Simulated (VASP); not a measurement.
# YAlNi: structure and properties in VASP, part 7 of 7

Aim: relax YAlNi with SCAN, compute its properties on that cell and hold them against experiment. The start is a computed cell from the Materials Project.

VASP 6.6.1; SCAN, spin-polarised from a ferromagnetic start; plane waves and PAW (Y_sv, Al, Ni).

Still holding for the runs below: The k-mesh is coarse for a metal.

So far. Step 10 (Volume scan with SCAN, volume scale 1.02): The run ends at a pressure of -2.05 GPa, with forces up to 0.039 eV/Å.

### 11. Volume scan with SCAN, volume scale 1.04

Contents of INCAR:

```
SYSTEM = YAlNi
PREC = Accurate
ENCUT = 400
EDIFF = 1E-06
NELM = 100
ISMEAR = 1
SIGMA = 0.2
LREAL = .FALSE.
ALGO = Normal
METAGGA = SCAN
LASPH = .TRUE.
NBANDS = 51
ISPIN = 2
MAGMOM = 0 0 0 0 0 0 1 1 1
LMAXMIX = 4
LORBIT = 11
LWAVE = .FALSE.
LCHARG = .FALSE.
KPAR = 8
ISIF = 2
```

Contents of POSCAR:

```
YAlNi
1.0
    7.0429651764      0.0000000000      0.0000000000
   -3.5214825883      6.0993867608      0.0000000000
    0.0000000000      0.0000000000      3.8855015917
Y Al Ni
3 3 3
Direct
    0.0000000000      0.5827912795      0.0000000000
    0.5827912795      0.0000000000      0.0000000000
    0.4172087205      0.4172087205      0.0000000000
    0.2339160133      0.0000000000      0.5000000000
    0.7660839867      0.7660839867      0.5000000000
    0.0000000000      0.2339160133      0.5000000000
    0.6666666700      0.3333333300      0.5000000000
    0.0000000000      0.0000000000      0.0000000000
    0.3333333300      0.6666666700      0.5000000000
```

Contents of KPOINTS:

```
Automatic mesh
0
Gamma
4 4 6
0 0 0
```

PAW data sets: Y_sv, Al and Ni (PBE family, release 64).

Command:

```
mpirun -np 8 vasp_std
```

The program printed:

```text
[... set-up lines as in an earlier step ...]
 entering main loop
       N       E                     dE             d eps       ncg     rms          rms(c)
DAV:   1     0.375382190792E+03    0.37538E+03   -0.26481E+04  3264   0.122E+03
DAV:   2    -0.126214325244E+03   -0.50160E+03   -0.48075E+03  3309   0.348E+02
DAV:   3    -0.172759150071E+03   -0.46545E+02   -0.44247E+02  4446   0.103E+02
DAV:   4    -0.179831285289E+03   -0.70721E+01   -0.69005E+01  5968   0.273E+01
[...]
DAV:  21    -0.160796066281E+03   -0.79755E-05   -0.41158E-05  3530   0.350E-02    0.121E-02
DAV:  22    -0.160796069929E+03   -0.36475E-05   -0.17589E-05  3688   0.229E-02    0.469E-03
DAV:  23    -0.160796069795E+03    0.13318E-06   -0.96021E-06  3239   0.150E-02
   1 F= -.16079607E+03 E0= -.16079114E+03  d E =-.147913E-01  mag=    -0.0120
```

Run time: 1.8 min. Hardware: 8 MPI ranks of AMD EPYC 9R45, shared host; peak memory 3.2 GiB.

From OUTCAR (step 11):

```text
  Total       -4.0100397     -4.0100397     -4.2546199      0.0000000      0.0000000      0.0000000
  in kB      -38.4919973    -38.4919973    -40.8396998      0.0000000      0.0000000      0.0000000
  external PRESSURE =     -39.2745648 kB  Pullay stress =       0.0000000 kB

 POSITION                                       TOTAL-FORCE (eV/Angst)
 -----------------------------------------------------------------------------------
     -2.05229      3.55467      0.00000        -0.028747      0.049792     -0.000000
      4.10458      0.00000      0.00000         0.057494      0.000000     -0.000000
      1.46919      2.54472      0.00000        -0.028747     -0.049792     -0.000000
      1.64746      0.00000      1.94275        -0.067130      0.000000      0.000000
      2.69775      4.67264      1.94275         0.033565      0.058137      0.000000
     -0.82373      1.42674      1.94275         0.033565     -0.058137     -0.000000
      3.52148      2.03313      1.94275        -0.000000      0.000000     -0.000000
      0.00000      0.00000      0.00000        -0.000000     -0.000000     -0.000000
     -0.00000      4.06626      1.94275        -0.000000     -0.000000     -0.000000
 -----------------------------------------------------------------------------------
    total drift:                                0.000089      0.000155      0.000005

  FREE ENERGIE OF THE ION-ELECTRON SYSTEM (eV)
  ---------------------------------------------------
  free  energy   TOTEN  =      -160.7960697953 eV

  energy  without entropy=     -160.7812785384  energy(sigma->0) =     -160.79113938

 magnetization (x)
# of ion       s       p       d       f       tot
--------------------------------------------------
    1       -0.000  -0.000  -0.001  -0.000  -0.001
    2       -0.000  -0.000  -0.001  -0.000  -0.001
    3       -0.000  -0.000  -0.001  -0.000  -0.001
    4       -0.000  -0.000   0.000   0.000  -0.000
    5       -0.000  -0.000   0.000   0.000  -0.000
    6       -0.000  -0.000   0.000   0.000  -0.000
    7        0.000  -0.001  -0.000   0.000  -0.001
    8       -0.001   0.000  -0.004   0.000  -0.004
    9        0.000  -0.001  -0.000   0.000  -0.001
--------------------------------------------------
tot         -0.000  -0.002  -0.006  -0.000  -0.008

[... 1 part as in an earlier step ...]

[... 2 further parts left out ...]
[key lines of the parts left out:]
E-fermi :   5.7889
```

The pressure falls from -2.05 to -3.93 GPa.

The run ends at a pressure of -3.93 GPa, with forces up to 0.067 eV/Å.

### 12. Volume scan with SCAN, volume scale 1.06

A prediction first. A parabola through the 6 pressures of evenly scaled cells so far, P = 0.01 -107.7 t +185 t² GPa with t = ln(V/V₁) and V₁ the volume at scale 1, gives -5.64 GPa at t = +0.0583.

INCAR is that of step 11.

POSCAR, as its differences from that of step 11:

```diff
@@ -2,5 +2,5 @@
 1.0
-    7.0429651764      0.0000000000      0.0000000000
-   -3.5214825883      6.0993867608      0.0000000000
-    0.0000000000      0.0000000000      3.8855015917
+    7.0878260368      0.0000000000      0.0000000000
+   -3.5439130184      6.1382374055      0.0000000000
+    0.0000000000      0.0000000000      3.9102506767
 Y Al Ni
```

KPOINTS is that of step 11.

Command:

```
mpirun -np 8 vasp_std
```

The program printed:

```text
[... set-up lines as in an earlier step ...]
 entering main loop
       N       E                     dE             d eps       ncg     rms          rms(c)
DAV:   1     0.370213680428E+03    0.37021E+03   -0.26426E+04  3272   0.122E+03
DAV:   2    -0.127217683597E+03   -0.49743E+03   -0.47687E+03  3333   0.345E+02
DAV:   3    -0.172816952068E+03   -0.45599E+02   -0.43472E+02  4513   0.101E+02
DAV:   4    -0.179695538782E+03   -0.68786E+01   -0.67105E+01  6008   0.270E+01
[...]
DAV:  23    -0.160707476873E+03   -0.46046E-06   -0.23730E-05  3891   0.292E-02    0.767E-03
DAV:  24    -0.160707478133E+03   -0.12594E-05   -0.10309E-05  3223   0.152E-02    0.707E-03
DAV:  25    -0.160707478263E+03   -0.13070E-06   -0.60207E-07  2345   0.458E-03
   1 F= -.16070748E+03 E0= -.16070279E+03  d E =-.140712E-01  mag=    -0.0174
```

Run time: 2 min. Hardware: 8 MPI ranks; peak memory 3.2 GiB; 16 min of CPU time.

From OUTCAR (step 12):

```text
  Total       -5.7097675     -5.7097675     -5.9588788      0.0000000     -0.0000000      0.0000000
  in kB      -53.7734225    -53.7734225    -56.1195014      0.0000000     -0.0000000      0.0000000
  external PRESSURE =     -54.5554488 kB  Pullay stress =       0.0000000 kB

 POSITION                                       TOTAL-FORCE (eV/Angst)
 -----------------------------------------------------------------------------------
     -2.06536      3.57731      0.00000        -0.038388      0.066490      0.000000
      4.13072      0.00000      0.00000         0.076776     -0.000000      0.000000
      1.47855      2.56093      0.00000        -0.038388     -0.066490      0.000000
      1.65796      0.00000      1.95513        -0.093224     -0.000000      0.000000
      2.71494      4.70241      1.95513         0.046612      0.080734     -0.000000
     -0.82898      1.43583      1.95513         0.046612     -0.080734      0.000000
      3.54391      2.04608      1.95513        -0.000000     -0.000000      0.000000
      0.00000      0.00000      0.00000         0.000000     -0.000000      0.000000
     -0.00000      4.09216      1.95513         0.000000     -0.000000      0.000000
 -----------------------------------------------------------------------------------
    total drift:                                0.000041      0.000070      0.000005

  FREE ENERGIE OF THE ION-ELECTRON SYSTEM (eV)
  ---------------------------------------------------
  free  energy   TOTEN  =      -160.7074782634 eV

  energy  without entropy=     -160.6934071044  energy(sigma->0) =     -160.70278788

 magnetization (x)
# of ion       s       p       d       f       tot
--------------------------------------------------
    1       -0.000  -0.000  -0.001  -0.000  -0.001
    2       -0.000  -0.000  -0.001  -0.000  -0.001
    3       -0.000  -0.000  -0.001  -0.000  -0.001
    4        0.000  -0.000   0.000   0.000  -0.000
    5        0.000  -0.000   0.000   0.000  -0.000
    6        0.000  -0.000   0.000   0.000  -0.000
    7        0.000  -0.001  -0.000   0.000  -0.001
    8       -0.001   0.001  -0.005   0.000  -0.006
    9        0.000  -0.001  -0.000   0.000  -0.001
--------------------------------------------------
tot         -0.000  -0.003  -0.009  -0.000  -0.012

[... 1 part as in an earlier step ...]

[... 2 further parts left out ...]
[key lines of the parts left out:]
E-fermi :   5.6356
```

The pressure falls from -3.93 to -5.46 GPa. The parabola predicted -5.64 GPa, -0.18 GPa off.

### 13. The series together

Times are for 8 MPI ranks of AMD EPYC 9R45, shared host. Results by setting:

| no. | volume scale | energy above the lowest point (meV/atom) | pressure (GPa) | time | memory (GiB) |
| --- | --- | --- | --- | --- | --- |
| 1 | 0.94 | 24.29 | 7.373 | 2.1 min | 3.1 |
| 2 | 0.96 | 10.74 | 4.706 | 2.6 min | 3.1 |
| 3 | 0.98 | 2.79 | 2.282 | 2.5 min | 3.2 |
| 4 | 1 | 0 | -0.01472 | 2.4 min | 3.2 |
| 5 | 1.02 | 1.92 | -2.053 | 2 min | 3.2 |
| 6 | 1.04 | 8.09 | -3.927 | 1.8 min | 3.2 |
| 7 | 1.06 | 17.91 | -5.456 | 2 min | 3.2 |

### 14. Fit for SCAN

This step: Birch-Murnaghan fit, SCAN; plane waves and PAW (VASP 6.6.1).

No new run; the numbers come from the runs before.

This step gave:

```yaml
pressure_derivative_of_the_bulk_modulus: 4.085
r_m_s_error_of_the_fit: 3.26e-5 eV/atom
minimum_inside_the_sampled_range: yes
bulk_modulus: 103.7 GPa
equilibrium_volume_of_the_fit: 17.86 Å³/atom
```

Energy above the fitted minimum against volume:

| volume (Å³/atom) | energy above the fitted minimum (eV/atom) |
| --- | --- |
| 16.763 | 0.0243 |
| 17.119 | 0.0107 |
| 17.476 | 0.00276 |
| 17.832 | -2.4e-5 |
| 18.189 | 0.00190 |
| 18.546 | 0.00807 |
| 18.902 | 0.0179 |

The fitted volume lies +0.15 % from the relaxed one. At a finite cutoff and mesh the minimum of the energy and the zero of the stress don't quite coincide, and the relaxation stops at a threshold. The atoms bear forces along the scan, since they were held; freeing them would lower the modulus.

### 15. Outcome

* relaxed volume: 17.83 Å³/atom
* relaxed conventional cell a, b, c: 6.951, 6.951, 3.835 Å; angles 90.0, 90.0, 120.0°
* space group after relaxing, within 0.02 Å: P-62m (No. 189)
* moment of the cell (6×6×9 mesh): 0 μB
* band gap: none, a metal
* DOS at the Fermi level: 6.52 states/eV/cell
* bulk modulus from the fit: 104 GPa
* volume from the fit: 17.9 Å³/atom

**Reading.** With SCAN, YAlNi relaxes to 17.83 Å³/atom in space group P-62m, comes out as a metal, loses the moments it was started with and has a bulk modulus of 104 GPa at fixed shape and positions, an upper bound. Band structure (SCAN): Of the bands kept, 6 cross the Fermi level on this path. Spin-orbit coupling is left out; it would split some degenerate bands. The k-sampling is coarse for a metal, so the Fermi level, moments, pressures and the shape of the cell carry errors. Only the typed magnetic starts were tried, so the magnetic ground state may differ and with it the other results. No search among competing phases was made, and a listed structure need not be the one stable at ambient conditions. All values are for a static lattice at zero temperature.

Computed beside measured:

```
              quantity  measured            SCAN
lattice constant a (Å)    7.0451  6.951 (-1.3 %)
lattice constant c (Å)     3.845  3.835 (-0.3 %)
```

Measured values from pmc:8911309 (2022).

Verdict: The lattice constant a is off by -1.3 %. The lattice constant c is off by -0.3 %. The magnetic state of these runs (no moments) need not be that of the sample, so the match is not graded. For lattice constants the calculation has a static lattice, without zero-point motion or thermal expansion (measured at up to 300 K).

[Lines on the potential files, build, host, timing and source positions are cut from VASP's logs without a mark.]

[Logs are printed without paths, hosts, clocks, repeated set-up lines and the standing remarks that a program may print on its own settings, such as how far it seeks lower states.]

[Hosts, paths, dates, database ids (printed as entryN), source tags and the programs' standing remarks are cut or masked in the printed files.]

[A measured line is paired with the nearest computed mode of its activity, which favours agreement.]

[In band tables of VASP the shares of atoms and orbitals are scaled to a sum of 1 inside the atoms' spheres.]
